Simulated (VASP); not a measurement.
# Y3Mg (Fm-3m) in VASP: notebook

Aim: see how the results for Y3Mg move with the level of theory and the settings. Levels: BLYP+D3(BJ), PBEsol+D3(BJ), PBEsol. Tasks: single point, relaxation of cell and atoms.

Program: VASP 6.6.1. These are calculated values, not measurements. Logs are shortened: lines on timing, memory, paths and dates and some standing lists are left out, and cuts for length are marked.

## Step 1: The cell of the first run

Symmetry: Fm-3m, No. 225, cubic system. Conventional cell: a = 7.591 Å, b = 7.591 Å, c = 7.591 Å, α = 90.00°, β = 90.00°, γ = 90.00°. Within 4.3 Å of Y (site symmetry m-3m) lie 8 Y at 3.29 Å and 6 Mg at 3.80 Å. Within 4.3 Å of Y (site symmetry -43m) lie 10 Y at 3.29 to 3.80 Å and 4 Mg at 3.29 Å. Within 4.3 Å of Mg (site symmetry m-3m) lie 14 Y at 3.29 to 3.80 Å.

## Step 2: Single point, BLYP+D3(BJ)

INCAR reads:

```
SYSTEM = Y3Mg
PREC     = Accurate       ! precision mode
ENCUT    = 520            ! plane-wave cutoff, eV
EDIFF    = 1E-6           ! SCF threshold, eV
ISMEAR   = 1              ! smearing method
SIGMA    = 0.1            ! smearing width, eV
LREAL    = .False.        ! projectors in reciprocal space
LASPH    = .True.         ! aspherical terms in the spheres
NELM     = 100            ! most SCF steps
ALGO     = Normal         ! electronic algorithm
ISIF     = 2              ! what is computed and relaxed
LWAVE    = .False.        ! write WAVECAR
LCHARG   = .False.        ! write CHGCAR
GGA      = B5             ! functional
ALDAX    = 1.0          
AGGAX    = 1.0          
AGGAC    = 1.0          
ALDAC    = 0.0          
IVDW     = 12             ! dispersion correction
VDW_S6   = 1.0          
VDW_S8   = 2.6996       
VDW_A1   = 0.4298       
VDW_A2   = 4.2359       
NBANDS   = 26             ! bands
```

KPOINTS reads:

```
Automatic mesh
0
Gamma
  5 5 5
  0 0 0
```

POSCAR reads:

```
Y3Mg
1.0
    0.0000000000      3.7955612829      3.7955612829
    3.7955612829      0.0000000000      3.7955612829
    3.7955612829      3.7955612829      0.0000000000
Y Mg
3 1
Direct
    0.5000000000      0.5000000000      0.5000000000
    0.2500000000      0.2500000000      0.2500000000
    0.7500000000      0.7500000000      0.7500000000
    0.0000000000      0.0000000000      0.0000000000
```

Potentials or basis: VASP PAW PBE potentials, release 64 (Y_sv, Mg).

Run with:

```sh
$ cat potpaw_PBE.64/Y_sv/POTCAR potpaw_PBE.64/Mg/POTCAR > POTCAR
$ mpirun -np 1 vasp_std > vasp.out
```

OUTCAR:

```text
SYSTEM = Y3Mg
   PREC = Accurate
   ENCUT = 520
   EDIFF = 1E-6
   ISMEAR = 1
   LREAL = .False.
   LASPH = .True.
   NELM = 100
   ISIF = 2
   GGA = B5
   IVDW = 12
 IVDW          = 12

 ion  position               nearest neighbor table
   1  0.500  0.500  0.500-   2 3.29   3 3.29   2 3.29   2 3.29   2 3.29   3 3.29   3 3.29   3 3.29
                             4 3.80   4 3.80   4 3.80   4 3.80   4 3.80   4 3.80
   2  0.250  0.250  0.250-   1 3.29   4 3.29   4 3.29   4 3.29   4 3.29   1 3.29   1 3.29   1 3.29
                             3 3.80   3 3.80   3 3.80   3 3.80   3 3.80   3 3.80
   3  0.750  0.750  0.750-   1 3.29   4 3.29   1 3.29   1 3.29   1 3.29   4 3.29   4 3.29   4 3.29
                             2 3.80   2 3.80   2 3.80   2 3.80   2 3.80   2 3.80
   4  0.000  0.000  0.000-   2 3.29   3 3.29   3 3.29   3 3.29   3 3.29   2 3.29   2 3.29   2 3.29
                             1 3.80   1 3.80   1 3.80   1 3.80   1 3.80   1 3.80

  LATTYP: Found a face centered cubic cell.
 ALAT       =     7.5911225658

  Lattice vectors:

 A1 = (   0.0000000000,   3.7955612829,   3.7955612829)
 A2 = (   3.7955612829,   0.0000000000,   3.7955612829)
 A3 = (   3.7955612829,   3.7955612829,   0.0000000000)

Analysis of symmetry for initial positions (statically):
=====================================================================
 Subroutine PRICEL returns:
 Original cell was already a primitive cell.

 Routine SETGRP: Setting up the symmetry group for a
 face centered cubic supercell.

 Subroutine GETGRP returns: Found 48 space group operations
 (whereof 48 operations were pure point group operations)
 out of a pool of 48 trial point group operations.

The static configuration has the point symmetry O_h .

Analysis of symmetry for dynamics (positions and initial velocities):
=====================================================================
 Subroutine PRICEL returns:
 Original cell was already a primitive cell.

 Routine SETGRP: Setting up the symmetry group for a
 face centered cubic supercell.

 Subroutine GETGRP returns: Found 48 space group operations
 (whereof 48 operations were pure point group operations)
 out of a pool of 48 trial point group operations.

The dynamic configuration has the point symmetry O_h .

 Subroutine INISYM returns: Found 48 space group operations
 (whereof 48 operations are pure point group operations),
 and found     1 'primitive' translations

----------------------------------------------------------------------------------------

                                     Primitive cell

  volume of cell :     109.3599

  direct lattice vectors                    reciprocal lattice vectors
     0.000000000  3.795561283  3.795561283    -0.131732822  0.131732822  0.131732822
     3.795561283  0.000000000  3.795561283     0.131732822 -0.131732822  0.131732822
     3.795561283  3.795561283  0.000000000     0.131732822  0.131732822 -0.131732822

  length of vectors
     5.367734243  5.367734243  5.367734243     0.228167941  0.228167941  0.228167941

  position of ions in fractional coordinates (direct lattice)
     0.500000000  0.500000000  0.500000000
     0.250000000  0.250000000  0.250000000
     0.750000000  0.750000000  0.750000000
     0.000000000  0.000000000  0.000000000

  ion indices of the primitive-cell ions
   primitive index   ion index
                 1           1
                 2           2
                 3           3
                 4           4

----------------------------------------------------------------------------------------

 KPOINTS: Automatic mesh

Automatic generation of k-mesh.
 Grid dimensions read from file:
 generate k-points for:    5    5    5

 Generating k-lattice:

  Cartesian coordinates                     Fractional coordinates (reciprocal lattice)
    -0.026346564  0.026346564  0.026346564     0.200000000  0.000000000  0.000000000
     0.026346564 -0.026346564  0.026346564     0.000000000  0.200000000  0.000000000
     0.026346564  0.026346564 -0.026346564     0.000000000  0.000000000  0.200000000

  Length of vectors
     0.045633588  0.045633588  0.045633588

  Shift w.r.t. Gamma in fractional coordinates (k-lattice)
     0.000000000  0.000000000  0.000000000

 Subroutine IBZKPT returns following result:
 ===========================================

 Found     10 irreducible k-points:

 Following reciprocal coordinates:
            Coordinates               Weight
  0.000000  0.000000  0.000000      1.000000
  0.200000  0.000000  0.000000      8.000000
  0.400000  0.000000  0.000000      8.000000
  0.200000  0.200000  0.000000      6.000000
  0.400000  0.200000  0.000000     24.000000
 -0.400000  0.200000  0.000000     24.000000
 -0.200000  0.200000  0.000000     12.000000
  0.400000  0.400000  0.000000      6.000000
 -0.400000  0.400000  0.000000     12.000000
 -0.400000  0.400000  0.200000     24.000000
   k-points           NKPTS =     10   k-points in BZ     NKDIM =     10   number of bands    NBANDS=     26
   number of dos      NEDOS =    301   number of ions     NIONS =      4
   total plane-waves  NPLWV =  64000
   dimension x,y,z NGX =    40 NGY =   40 NGZ =   40
   dimension x,y,z NGXF=    80 NGYF=   80 NGZF=   80
   ions per type =               3   1
   NGX,Y,Z   is equivalent  to a cutoff of  12.39, 12.39, 12.39 a.u.
   NGXF,Y,Z  is equivalent  to a cutoff of  24.78, 24.78, 24.78 a.u.
 SYSTEM =  Y3Mg
   PREC   = accura    normal or accurate (medium, high low for compatibility)
   ISTART =      0    job   : 0-new  1-cont  2-samecut
   ICHARG =      2    charge: 1-file 2-atom 10-const
   ISPIN  =      1    spin polarized calculation?
   LNONCOLLINEAR =      F non collinear calculations
   LSORBIT =      F    spin-orbit coupling
   LASPH  =      T    aspherical Exc in radial PAW
   ENCUT  =  520.0 eV  38.22 Ry    6.18 a.u.   9.98  9.98  9.98*2*pi/ulx,y,z
   NELM   =    100;   NELMIN=  2; NELMDL= -5     # of ELM steps
   EDIFF  = 0.1E-05   stopping-criterion for ELM
   LREAL  =      F    real-space projection
   EDIFFG = 0.1E-04   stopping-criterion for IOM
   NSW    =      0    number of steps for IOM
   IBRION =     -1    ionic relax: 0-MD 1-quasi-New 2-CG
   NFREE  =      0    steps in history (QN), initial steepest desc. (CG)
   ISIF   =      2    stress and relaxation
   ISYM   =      2    0-nonsym 1-usesym 2-fastsym
   POTIM  = 0.5000    time-step for ionic-motion
   TEBEG  =    0.0;   TEEND  =   0.0 temperature during run
   PSTRESS=    0.0 pullay stress
   NELECT =      35.0000    total number of electrons
   NUPDOWN=      -1.0000    fix difference up-down
   EMIN   =  10.00;   EMAX   =-10.00  energy-range for DOS
   EFERMI =   0.00;   METHOD = LEGACY
   ISMEAR =     1;   SIGMA  =   0.10  broadening in eV -4-tet -1-fermi 0-gaus
   EFERMI_NEDOS =   21; number of points for ismear=-14 and -15
   IALGO  =     38    algorithm
   IMIX   =      4    mixing-type and parameters
     AMIX     =   0.40;   BMIX     =  1.00
     AMIX_MAG =   1.60;   BMIX_MAG =  1.00
  volume/ion in A,a.u.               =      27.34       184.50
  Fermi-wavevector in a.u.,A,eV,Ry     =   1.119811  2.116136 17.061397  1.253977
  Thomas-Fermi vector in A             =   2.256453
   LORBIT       =      0    0 simple, 1 ext, 2 COOP (PROOUT), +10 PAW based schemes
   GGA     = B5    functional components
   LHFCALC =     F    Hartree Fock is set to
   AEXX    =    0.0000 exact exchange contribution
   IVDW    =    12    specifies the selected vdW correction
   LEPSILON=     F    determine dielectric tensor
   LRPA    =     F    only Hartree local field effects (RPA)
 non-spin polarized calculation
 Methfessel and Paxton  Order N= 1 SIGMA  =   0.10
  energy-cutoff  :      520.00
  volume of cell :      109.36
 maximum number of plane-waves:      2961
   NGX = 19   NGY = 19   NGZ = 19

 number of electron      35.0000002 magnetization

 Free energy of the ion-electron system (eV)
  ---------------------------------------------------
  ext. energy  EPLUGINS =         0.00000000
  ---------------------------------------------------
  free energy    TOTEN  =       -16.66590182 eV

  energy without entropy =      -16.66608725  energy(sigma->0) =      -16.66596363

 E-fermi :   4.0403     XC(G=0):  -9.1364

 val. band max:        4.0171944091   @ k =  -0.2000   0.2000   0.0000
 cond. band min:       4.0676041652   @ k =  -0.4000   0.2000   0.0000
 fundamental gap:      0.0504097561
 Fermi energy:         4.0402931512

 k-point     1 :       0.0000    0.0000    0.0000
  band No.  band energies     occupation
      1     -38.6896      2.00000
      2     -38.5620      2.00000
      3     -38.5141      2.00000
      4     -18.9207      2.00000
      5     -18.9207      2.00000
      6     -18.9207      2.00000
[... 18 lines left out ...]
     25       7.5379      0.00000
     26       8.1559      0.00000

 k-point     2 :       0.2000    0.0000    0.0000
  band No.  band energies     occupation
      1     -38.6762      2.00000
      2     -38.5652      2.00000
      3     -38.5246      2.00000
      4     -18.9611      2.00000
      5     -18.9563      2.00000
      6     -18.9563      2.00000
[... 18 lines left out ...]
     25       8.0311      0.00000
     26       8.0426      0.00000

 k-point     3 :       0.4000    0.0000    0.0000
  band No.  band energies     occupation
      1     -38.6474      2.00000
      2     -38.5749      2.00000
      3     -38.5440      2.00000
      4     -18.9971      2.00000
      5     -18.9971      2.00000
      6     -18.9577      2.00000
[... 166 lines left out ...]
 k-point     9 :      -0.4000    0.4000    0.0000
  band No.  band energies     occupation
      1     -38.6116      2.00000
      2     -38.5819      2.00000
      3     -38.5731      2.00000
      4     -19.0812      2.00000
      5     -19.0760      2.00000
      6     -18.8417      2.00000
[... 18 lines left out ...]
     25       6.6714      0.00000
     26       7.2217      0.00000

 k-point    10 :      -0.4000    0.4000    0.2000
  band No.  band energies     occupation
      1     -38.6216      2.00000
      2     -38.5757      2.00000
      3     -38.5693      2.00000
      4     -19.0891      2.00000
      5     -19.0028      2.00000
      6     -18.9320      2.00000
[... 18 lines left out ...]
     25       6.8243      0.00000
     26       7.4865      0.00000

------------------------ aborting loop because EDIFF is reached ----------------------------------------

 Edisp (eV)   -3.52470

 E8    (eV) :    -2.7785

  FORCE on cell =-STRESS in cart. coord.  units (eV):
  Direction    XX          YY          ZZ          XY          YZ          ZX
  --------------------------------------------------------------------------------------
  -------------------------------------------------------------------------------------
  Total      -0.07731    -0.07731    -0.07731     0.00000     0.00000     0.00000
  in kB      -1.13261    -1.13261    -1.13261     0.00000     0.00000     0.00000
  external pressure =       -1.13 kB  Pullay stress =        0.00 kB

 VOLUME and BASIS-vectors are now :
 -----------------------------------------------------------------------------
  energy-cutoff  :      520.00
  volume of cell :      109.36
      direct lattice vectors                 reciprocal lattice vectors
     0.000000000  3.795561283  3.795561283    -0.131732822  0.131732822  0.131732822
     3.795561283  0.000000000  3.795561283     0.131732822 -0.131732822  0.131732822
     3.795561283  3.795561283  0.000000000     0.131732822  0.131732822 -0.131732822

 POSITION                                       TOTAL-FORCE (eV/Angst)
 -----------------------------------------------------------------------------------
      3.79556      3.79556      3.79556        -0.000000      0.000000     -0.000000
      1.89778      1.89778      1.89778         0.000000      0.000000      0.000000
      5.69334      5.69334      5.69334        -0.000000     -0.000000     -0.000000
      0.00000      0.00000      0.00000        -0.000000      0.000000     -0.000000
 -----------------------------------------------------------------------------------
    total drift:                               -0.000000      0.000000      0.000000

  FREE ENERGIE OF THE ION-ELECTRON SYSTEM (eV)
  ---------------------------------------------------
  free  energy   TOTEN  =       -20.1906047439 eV

  energy  without entropy=      -20.1907901762  energy(sigma->0) =      -20.19066655
```

Run time: 65 s. Hardware: 1 thread of Intel Xeon 6975P-C, shared host; peak memory 0.26 GiB.

Results:

```
Free energy                : -20.1906 eV
Pressure                   : -0.1 GPa
Dispersion energy per atom : -0.881 eV
```

Caveat: the PAW data sets were made with another functional, which shifts forces and pressure a little; pairwise dispersion overbinds metals, which lowers pressure and volume.

## Step 3: Single point, PBEsol+D3(BJ)

This run uses another cell than the first one, of 27.09 Å³/atom, 0.991 times its volume.

INCAR reads:

```
SYSTEM = Y3Mg
PREC     = Accurate       ! precision mode
ENCUT    = 520            ! plane-wave cutoff, eV
EDIFF    = 1E-7           ! SCF threshold, eV
ISMEAR   = 1              ! smearing method
SIGMA    = 0.1            ! smearing width, eV
LREAL    = .FALSE.        ! projectors in reciprocal space
LASPH    = .TRUE.         ! aspherical terms in the spheres
NELM     = 100            ! most SCF steps
ALGO     = Normal         ! electronic algorithm
ISIF     = 2              ! what is computed and relaxed
LWAVE    = .FALSE.        ! write WAVECAR
LCHARG   = .FALSE.        ! write CHGCAR
GGA      = PS             ! functional
IVDW     = 12             ! dispersion correction
NBANDS   = 26             ! bands
```

KPOINTS reads:

```
regular mesh
0
G
  5 5 5
  0 0 0
```

POSCAR reads:

```
Y3Mg
1.0
    0.0000000000      3.7839345140      3.7839345140
    3.7839345140      0.0000000000      3.7839345140
    3.7839345140      3.7839345140      0.0000000000
Y Mg
3 1
Direct
    0.5000000000      0.5000000000      0.5000000000
    0.2500000000      0.2500000000      0.2500000000
    0.7500000000      0.7500000000      0.7500000000
    0.0000000000      0.0000000000      0.0000000000
```

Potentials or basis: VASP PAW PBE potentials, release 64 (Y_sv, Mg).

Run with:

```sh
$ cat potpaw_PBE.64/Y_sv/POTCAR potpaw_PBE.64/Mg/POTCAR > POTCAR
$ mpirun -np 1 vasp_std > vasp.out
```

Run time: 44 s. Hardware: 1 thread of Intel Xeon 6975P-C, shared host; peak memory 0.26 GiB.

The run converged. Its results:

```
Free energy                : -23.4834 eV
Pressure                   : -0.2 GPa
Dispersion energy per atom : -0.394 eV
```

Levels at points of the mesh, in eV from the Fermi level:
| k point | band 15 | band 16 | band 17 | band 18 | band 19 | band 20 |
| --- | --- | --- | --- | --- | --- | --- |
| (0.00, 0.00, 0.00) | -1.30 | -0.84 | -0.84 | -0.84 | 0.50 | 0.50 |

Caveat: the PAW data sets were made with another functional, which shifts forces and pressure a little; pairwise dispersion overbinds metals, which lowers pressure and volume.

## Step 4: Single point, PBEsol

This run uses another cell than the first one, of 28.63 Å³/atom, 1.047 times its volume.

INCAR reads:

```
PREC = Accurate
ENCUT = 520
EDIFF = 1E-7
ISMEAR = 1
SIGMA = 0.1
LREAL = False
LASPH = True
NELM = 100
ALGO = Normal
ISIF = 2
LWAVE = False
LCHARG = False
GGA = PS
NBANDS = 26
```

KPOINTS reads:

```
Automatic mesh
0
Gamma
  5 5 5
```

POSCAR reads:

```
Y3Mg
1.0
    0.0000000000      3.8541714271      3.8541714271
    3.8541714271      0.0000000000      3.8541714271
    3.8541714271      3.8541714271      0.0000000000
Y Mg
3 1
Direct
    0.5000000000      0.5000000000      0.5000000000
    0.2500000000      0.2500000000      0.2500000000
    0.7500000000      0.7500000000      0.7500000000
    0.0000000000      0.0000000000      0.0000000000
```

Run with:

```sh
$ cat potpaw_PBE.64/Y_sv/POTCAR potpaw_PBE.64/Mg/POTCAR > POTCAR
$ mpirun -np 1 vasp_std > vasp.out
```

Run time: 60 s. Hardware: 1 thread of Intel Xeon 6975P-C, shared host; peak memory 0.27 GiB.

The run converged. Its results:

```
Free energy : -21.9466 eV
Pressure    : -0.1 GPa
```

Levels at points of the mesh, in eV from the Fermi level:
| k point | band 14 | band 15 | band 16 | band 17 | band 18 | band 19 | band 20 | band 21 |
| --- | --- | --- | --- | --- | --- | --- | --- | --- |
| (0.00, 0.00, 0.00) | -1.18 | -1.18 | -0.81 | -0.81 | -0.81 | 0.42 | 0.42 | 0.42 |

Caveat: the PAW data sets were made with another functional, which shifts forces and pressure a little.

(Continued in part 2 of 2.)
